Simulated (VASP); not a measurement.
**A vacancy on the Sn site in SnPHO3**

How easily does a vacancy on the Sn site form in SnPHO3? The host is relaxed first, then a supercell is run with and without the defect. The start is a cell from a database of measured crystal structures.

Method: PBEsol; plane waves and PAW (Sn, P, O, H), in the first sound run; inputs show where later runs differ, in VASP 6.6.1.

### 1. The host crystal

Symmetry: Cc, No. 9, monoclinic system. The conventional cell has a = 7.076 Å, b = 12.347 Å, c = 4.682 Å, α = 90.00°, β = 120.93°, γ = 90.00°. Sn has 3 O at 2.12 to 2.19 Å nearest. Nearest to P lie 1 H at 1.24 Å and 3 O at 1.52 to 1.53 Å. Nearest to O lie 1 P at 1.52 Å and 1 Sn at 2.15 Å. Nearest to O lie 1 P at 1.53 Å and 1 H at 2.11 Å and 1 Sn at 2.12 Å. Nearest to O lie 1 P at 1.52 Å and 1 Sn at 2.19 Å. Nearest to H lie 1 P at 1.24 Å. Farther neighbours and most contacts between anions are not listed.

Coordinates:

```cif
data_structure
_symmetry_space_group_name_H-M 'P 1'
_symmetry_Int_Tables_number 1
_cell_length_a 7.1153
_cell_length_b 7.1153
_cell_length_c 4.6819
_cell_angle_alpha 104.807
_cell_angle_beta 104.807
_cell_angle_gamma 120.368
_cell_volume 175.43
loop_
_atom_site_label
_atom_site_type_symbol
_atom_site_fract_x
_atom_site_fract_y
_atom_site_fract_z
_atom_site_occupancy
Sn1 Sn 0.97316 0.24392 0.57173 1
Sn2 Sn 0.24392 0.97316 0.07173 1
P3 P 0.35724 0.63556 0.39220 1
P4 P 0.63556 0.35724 0.89220 1
O5 O 0.20490 0.59130 0.57910 1
O6 O 0.59130 0.20490 0.07910 1
O7 O 0.41790 0.85470 0.32690 1
O8 O 0.85470 0.41790 0.82690 1
O9 O 0.24570 0.40430 0.08280 1
O10 O 0.40430 0.24570 0.58280 1
H11 H 0.56690 0.72370 0.59040 1
H12 H 0.72370 0.56690 0.09040 1
```

### 2. The host at zero pressure

The later steps need the crystal at this functional's own lattice; a raised cutoff keeps the stress reliable while the cell changes.

File INCAR:

```
SYSTEM = SnPHO3
PREC = Normal
ENCUT = 520
EDIFF = 1E-05
NELM = 120
ISMEAR = 0
SIGMA = 0.05
LREAL = Auto
ALGO = Fast
GGA = PS
NBANDS = 40
LORBIT = 11
LWAVE = .FALSE.
LCHARG = .FALSE.
KPAR = 4
LASPH = .TRUE.
IBRION = 2
NSW = 40
ISIF = 3
EDIFFG = -0.03
POTIM = 0.4
```

File POSCAR:

```
SnPHO3
1.0
    3.5378500000     -6.1734000000      0.0000000000
    3.5378500000      6.1734000000      0.0000000000
   -2.4064519505      0.0000000000      4.0161146174
Sn P O H
2 2 6 2
Direct
    0.9731620000      0.2439180000      0.5717300000
    0.2439180000      0.9731620000      0.0717300000
    0.3572400000      0.6355600000      0.3922000000
    0.6355600000      0.3572400000      0.8922000000
    0.2049000000      0.5913000000      0.5791000000
    0.5913000000      0.2049000000      0.0791000000
    0.4179000000      0.8547000000      0.3269000000
    0.8547000000      0.4179000000      0.8269000000
    0.2457000000      0.4043000000      0.0828000000
    0.4043000000      0.2457000000      0.5828000000
    0.5669000000      0.7237000000      0.5904000000
    0.7237000000      0.5669000000      0.0904000000
```

File KPOINTS:

```
Automatic mesh
0
Gamma
3 3 4
0 0 0
```

PAW data sets: Sn, P, O and H (PBE family, release 64).

Command:

```sh
$ mpirun -np 4 vasp_std
```

What it wrote:

```text
[banner, memory and clock lines left out]
running    4 mpi-ranks, on    1 nodes
[...]
|                                                                             |
|               ----> ADVICE to this user running VASP <----                  |
|                                                                             |
|     You enforced a specific xc type in the INCAR file but a different       |
|     [... a line on the potential file left out ...]
|     I HOPE YOU KNOW WHAT YOU ARE DOING!                                     |
|                                                                             |

 LDA part: xc-table for (Slater+PW92), standard interpolation
 POSCAR, INCAR and KPOINTS ok, starting setup
[...]
entering main loop
       N       E                     dE             d eps       ncg     rms          rms(c)
DAV:   1     0.343461773407E+03    0.34346E+03   -0.27005E+04  1120   0.124E+03
DAV:   2    -0.530183722108E+02   -0.39648E+03   -0.38297E+03  1424   0.273E+02
DAV:   3    -0.842448878711E+02   -0.31227E+02   -0.30991E+02  1344   0.828E+01
DAV:   4    -0.847407495763E+02   -0.49586E+00   -0.49466E+00  1488   0.109E+01
[...]
RMM:  12    -0.753711206598E+02   -0.10330E-03   -0.14957E-03  1122   0.182E-01    0.263E-02
RMM:  13    -0.753711495483E+02   -0.28889E-04   -0.31411E-04  1251   0.736E-02    0.204E-02
RMM:  14    -0.753711518713E+02   -0.23229E-05   -0.49441E-05   918   0.319E-02
   1 F= -.75371152E+02 E0= -.75371152E+02  d E =-.753712E+02
[... from here on, the cycles between the ionic steps are left out ...]
   2 F= -.74655910E+02 E0= -.74655910E+02  d E =0.715242E+00
   4 F= -.76217993E+02 E0= -.76217993E+02  d E =-.846841E+00
   7 F= -.76296559E+02 E0= -.76296559E+02  d E =-.782003E-01
  10 F= -.76369638E+02 E0= -.76369638E+02  d E =0.472908E-02
  13 F= -.76388388E+02 E0= -.76388388E+02  d E =-.740461E-02
  16 F= -.76397319E+02 E0= -.76397319E+02  d E =-.314289E-02
  19 F= -.76399117E+02 E0= -.76399117E+02  d E =-.494146E-02
  22 F= -.76414166E+02 E0= -.76414166E+02  d E =-.150487E-01
  25 F= -.76422416E+02 E0= -.76422416E+02  d E =-.739648E-02
  28 F= -.76428919E+02 E0= -.76428919E+02  d E =-.594733E-02
  31 F= -.76431820E+02 E0= -.76431820E+02  d E =-.262161E-02
  34 F= -.76435833E+02 E0= -.76435833E+02  d E =-.164332E-02
  37 F= -.76437750E+02 E0= -.76437750E+02  d E =-.107697E-02
  39 F= -.76438273E+02 E0= -.76438273E+02  d E =-.508821E-03
  40 F= -.76438840E+02 E0= -.76438840E+02  d E =-.107555E-02
[...]
```

Wall time 3.1 min (4 MPI ranks of Intel Xeon 6975P-C (Granite Rapids), shared host); peak memory 1 GiB.

Lines that name or quote the potential files are left out of all logs, and their timing lines are given in words.

Parts of OUTCAR (step 2):

```text
 k-point     1 :       0.0000    0.0000    0.0000
  band No.  band energies     occupation
    ...
     24      -0.0417      2.00000
     25       0.3124      2.00000
     26       0.3487      2.00000
     27       1.3914      2.00000
     28       2.2210      2.00000
     29       5.6885      0.00000
     30       6.9601      0.00000
     31       7.2032      0.00000
     32       7.4242      0.00000
     33       7.5711      0.00000
    ...

  Total       -0.2077081     -0.1208230     -0.0238489      0.0000000      0.0000000     -0.0053210
  in kB       -1.9873071     -1.1560089     -0.2281815      0.0000000      0.0000000     -0.0509099
  external PRESSURE =      -1.1238325 kB  Pullay stress =       0.0000000 kB

 POSITION                                       TOTAL-FORCE (eV/Angst)
 -----------------------------------------------------------------------------------
      2.85991     -4.38032      2.12742         0.034719      0.020284      0.002631
      4.09255      4.38032      0.12513         0.034719     -0.020284      0.002631
      2.53965      1.63661      1.51394         0.033807      0.006283      0.014329
      1.30702     -1.63661      3.51622         0.033807     -0.006283      0.014329
      1.38992      2.36514      2.25789         0.019326     -0.035667      0.021740
      2.62256     -2.36514      0.25560         0.019326      0.035667      0.021740
      3.72599      2.57500      1.24747        -0.029125     -0.001360     -0.020082
      2.49336     -2.57500      3.24976        -0.029125      0.001360     -0.020082
      2.04165      0.88301      0.26757        -0.021786      0.018056      0.006028
      0.80902     -0.88301      2.26986        -0.021786     -0.018056      0.006028
      3.07394      0.65839      2.39249        -0.036941      0.017743     -0.024648
      4.30657     -0.65839      0.39021        -0.036941     -0.017743     -0.024648
 -----------------------------------------------------------------------------------
    total drift:                                0.015232      0.000000      0.017029

  FREE ENERGIE OF THE ION-ELECTRON SYSTEM (eV)
  ---------------------------------------------------
  free  energy   TOTEN  =       -76.4388398188 eV

  energy  without entropy=      -76.4388398188  energy(sigma->0) =      -76.43883982

[... 19 further parts left out ...]
[key lines of the parts left out:]
E-fermi :   2.5020
```

CONTCAR:

```
SnPHO3
   1.00000000000000
     3.5213988671210705   -6.0010714861793009   -0.0606787291171319
     3.5213988671210705    6.0010714861793009   -0.0606787291171319
    -2.4652680887262757    0.0000000000000000    4.0045753800013157
  Sn              P               O               H
     2     2     6     2
Direct
     0.9633431692613489    0.2334206299430724    0.5493808090161596
     0.2334206299430724    0.9633431692613489    0.0493808090161595
     0.3618611616383632    0.6345815018372406    0.3931499088428978
     0.6345815018372406    0.3618611616383632    0.8931499088428978
     0.2018886380924389    0.5960080364080912    0.5759169160039295
     0.5960080364080912    0.2018886380924389    0.0759169160039298
     0.4303877129190433    0.8594783288463521    0.3310552443868184
     0.8594783288463521    0.4303877129190433    0.8310552443868188
     0.2430690848976966    0.3902106231060404    0.0764128374052288
     0.3902106231060404    0.2430690848976966    0.5764128374052291
     0.5976593658287215    0.7073717472215892    0.6172142843449707
     0.7073717472215892    0.5976593658287215    0.1172142843449707
```

Step by step (22 of 40):

| step | energy less that of the first step (eV) | largest force (eV/Å) | pressure (GPa) | volume (Å³) |
| --- | --- | --- | --- | --- |
| 1 | 0.0000 | 5.8412 | 6.79 | 175.43 |
| 3 | -0.8438 | 1.5423 | 1.22 | 180.04 |
| 5 | -0.8472 | 1.2539 | 1.60 | 179.71 |
| 7 | -0.9254 | 0.5455 | -1.21 | 181.59 |
| 8 | -0.9869 | 0.3655 | -0.62 | 180.71 |
| 10 | -0.9985 | 0.8535 | 0.17 | 179.42 |
| 12 | -1.0150 | 0.1242 | -0.23 | 179.54 |
| 14 | -1.0202 | 0.1778 | -0.48 | 178.99 |
| 16 | -1.0262 | 0.1141 | -0.19 | 177.51 |
| 18 | -1.0270 | 0.2648 | 0.48 | 175.71 |
| 20 | -1.0316 | 0.1635 | 0.19 | 175.99 |
| 21 | -1.0399 | 0.2052 | 0.18 | 174.57 |
| 23 | -1.0439 | 0.4519 | 0.12 | 172.68 |
| 25 | -1.0513 | 0.2149 | -0.09 | 171.40 |
| 27 | -1.0540 | 0.2209 | -0.15 | 170.65 |
| 29 | -1.0580 | 0.1549 | 0.03 | 169.42 |
| 31 | -1.0607 | 0.1313 | 0.14 | 168.78 |
| 33 | -1.0630 | 0.1007 | -0.21 | 168.42 |
| 34 | -1.0647 | 0.1008 | -0.12 | 168.06 |
| 36 | -1.0664 | 0.0909 | 0.16 | 167.20 |
| 38 | -1.0666 | 0.0793 | 0.25 | 167.05 |
| 40 | -1.0677 | 0.0478 | -0.11 | 167.46 |

| cell as run | before | after | change |
| --- | --- | --- | --- |
| a (Å) | 7.115 | 6.958 | -2.2 % |
| b (Å) | 7.115 | 6.958 | -2.2 % |
| c (Å) | 4.682 | 4.703 | +0.4 % |
| α (°) | 104.81 | 105.83 | +1.0 % |
| β (°) | 104.81 | 105.83 | +1.0 % |
| γ (°) | 120.37 | 119.18 | -1.0 % |
| volume (Å³/atom) | 14.62 | 13.95 | -4.5 % |

The atoms that moved most (Å, as changes of fractional coordinates times the final cell):

| atom | dx | dy | dz | length |
| --- | --- | --- | --- | --- |
| H12 | -0.015 | 0.283 | 0.107 | 0.302 |
| H11 | -0.015 | -0.283 | 0.107 | 0.302 |
| Sn2 | -0.016 | 0.004 | -0.088 | 0.090 |
| Sn1 | -0.016 | -0.004 | -0.088 | 0.090 |
| O9 | -0.043 | -0.069 | -0.025 | 0.085 |
| O10 | -0.043 | 0.069 | -0.025 | 0.085 |
| O8 | 0.051 | 0.046 | 0.016 | 0.070 |
| O7 | 0.051 | -0.046 | 0.016 | 0.070 |

The relaxed structure:

```cif
data_structure
_symmetry_space_group_name_H-M 'P 1'
_symmetry_Int_Tables_number 1
_cell_length_a 6.9582
_cell_length_b 6.9582
_cell_length_c 4.7026
_cell_angle_alpha 105.827
_cell_angle_beta 105.827
_cell_angle_gamma 119.184
_cell_volume 167.46
loop_
_atom_site_label
_atom_site_type_symbol
_atom_site_fract_x
_atom_site_fract_y
_atom_site_fract_z
_atom_site_occupancy
Sn1 Sn 0.96334 0.23342 0.54938 1
Sn2 Sn 0.23342 0.96334 0.04938 1
P3 P 0.36186 0.63458 0.39315 1
P4 P 0.63458 0.36186 0.89315 1
O5 O 0.20189 0.59601 0.57592 1
O6 O 0.59601 0.20189 0.07592 1
O7 O 0.43039 0.85948 0.33106 1
O8 O 0.85948 0.43039 0.83106 1
O9 O 0.24307 0.39021 0.07641 1
O10 O 0.39021 0.24307 0.57641 1
H11 H 0.59766 0.70737 0.61721 1
H12 H 0.70737 0.59766 0.11721 1
```

The run used up its steps with a largest force of 0.05 eV/Å at its last finished step, so it is continued.

(Continued in part 2 of 17.)

[Lines on the potential files, build, host, timing and source positions are cut from VASP's logs without a mark.]

[Logs are printed without paths, hosts, clocks, repeated set-up lines and the standing remarks that a program may print on its own settings, such as how far it seeks lower states.]

[Hosts, paths, dates, database ids (printed as entryN), source tags and the programs' standing remarks are cut or masked in the printed files.]

[In band tables of VASP the shares of atoms and orbitals are scaled to a sum of 1 inside the atoms' spheres.]

[Runs that stopped without an error message from VASP are left out.]
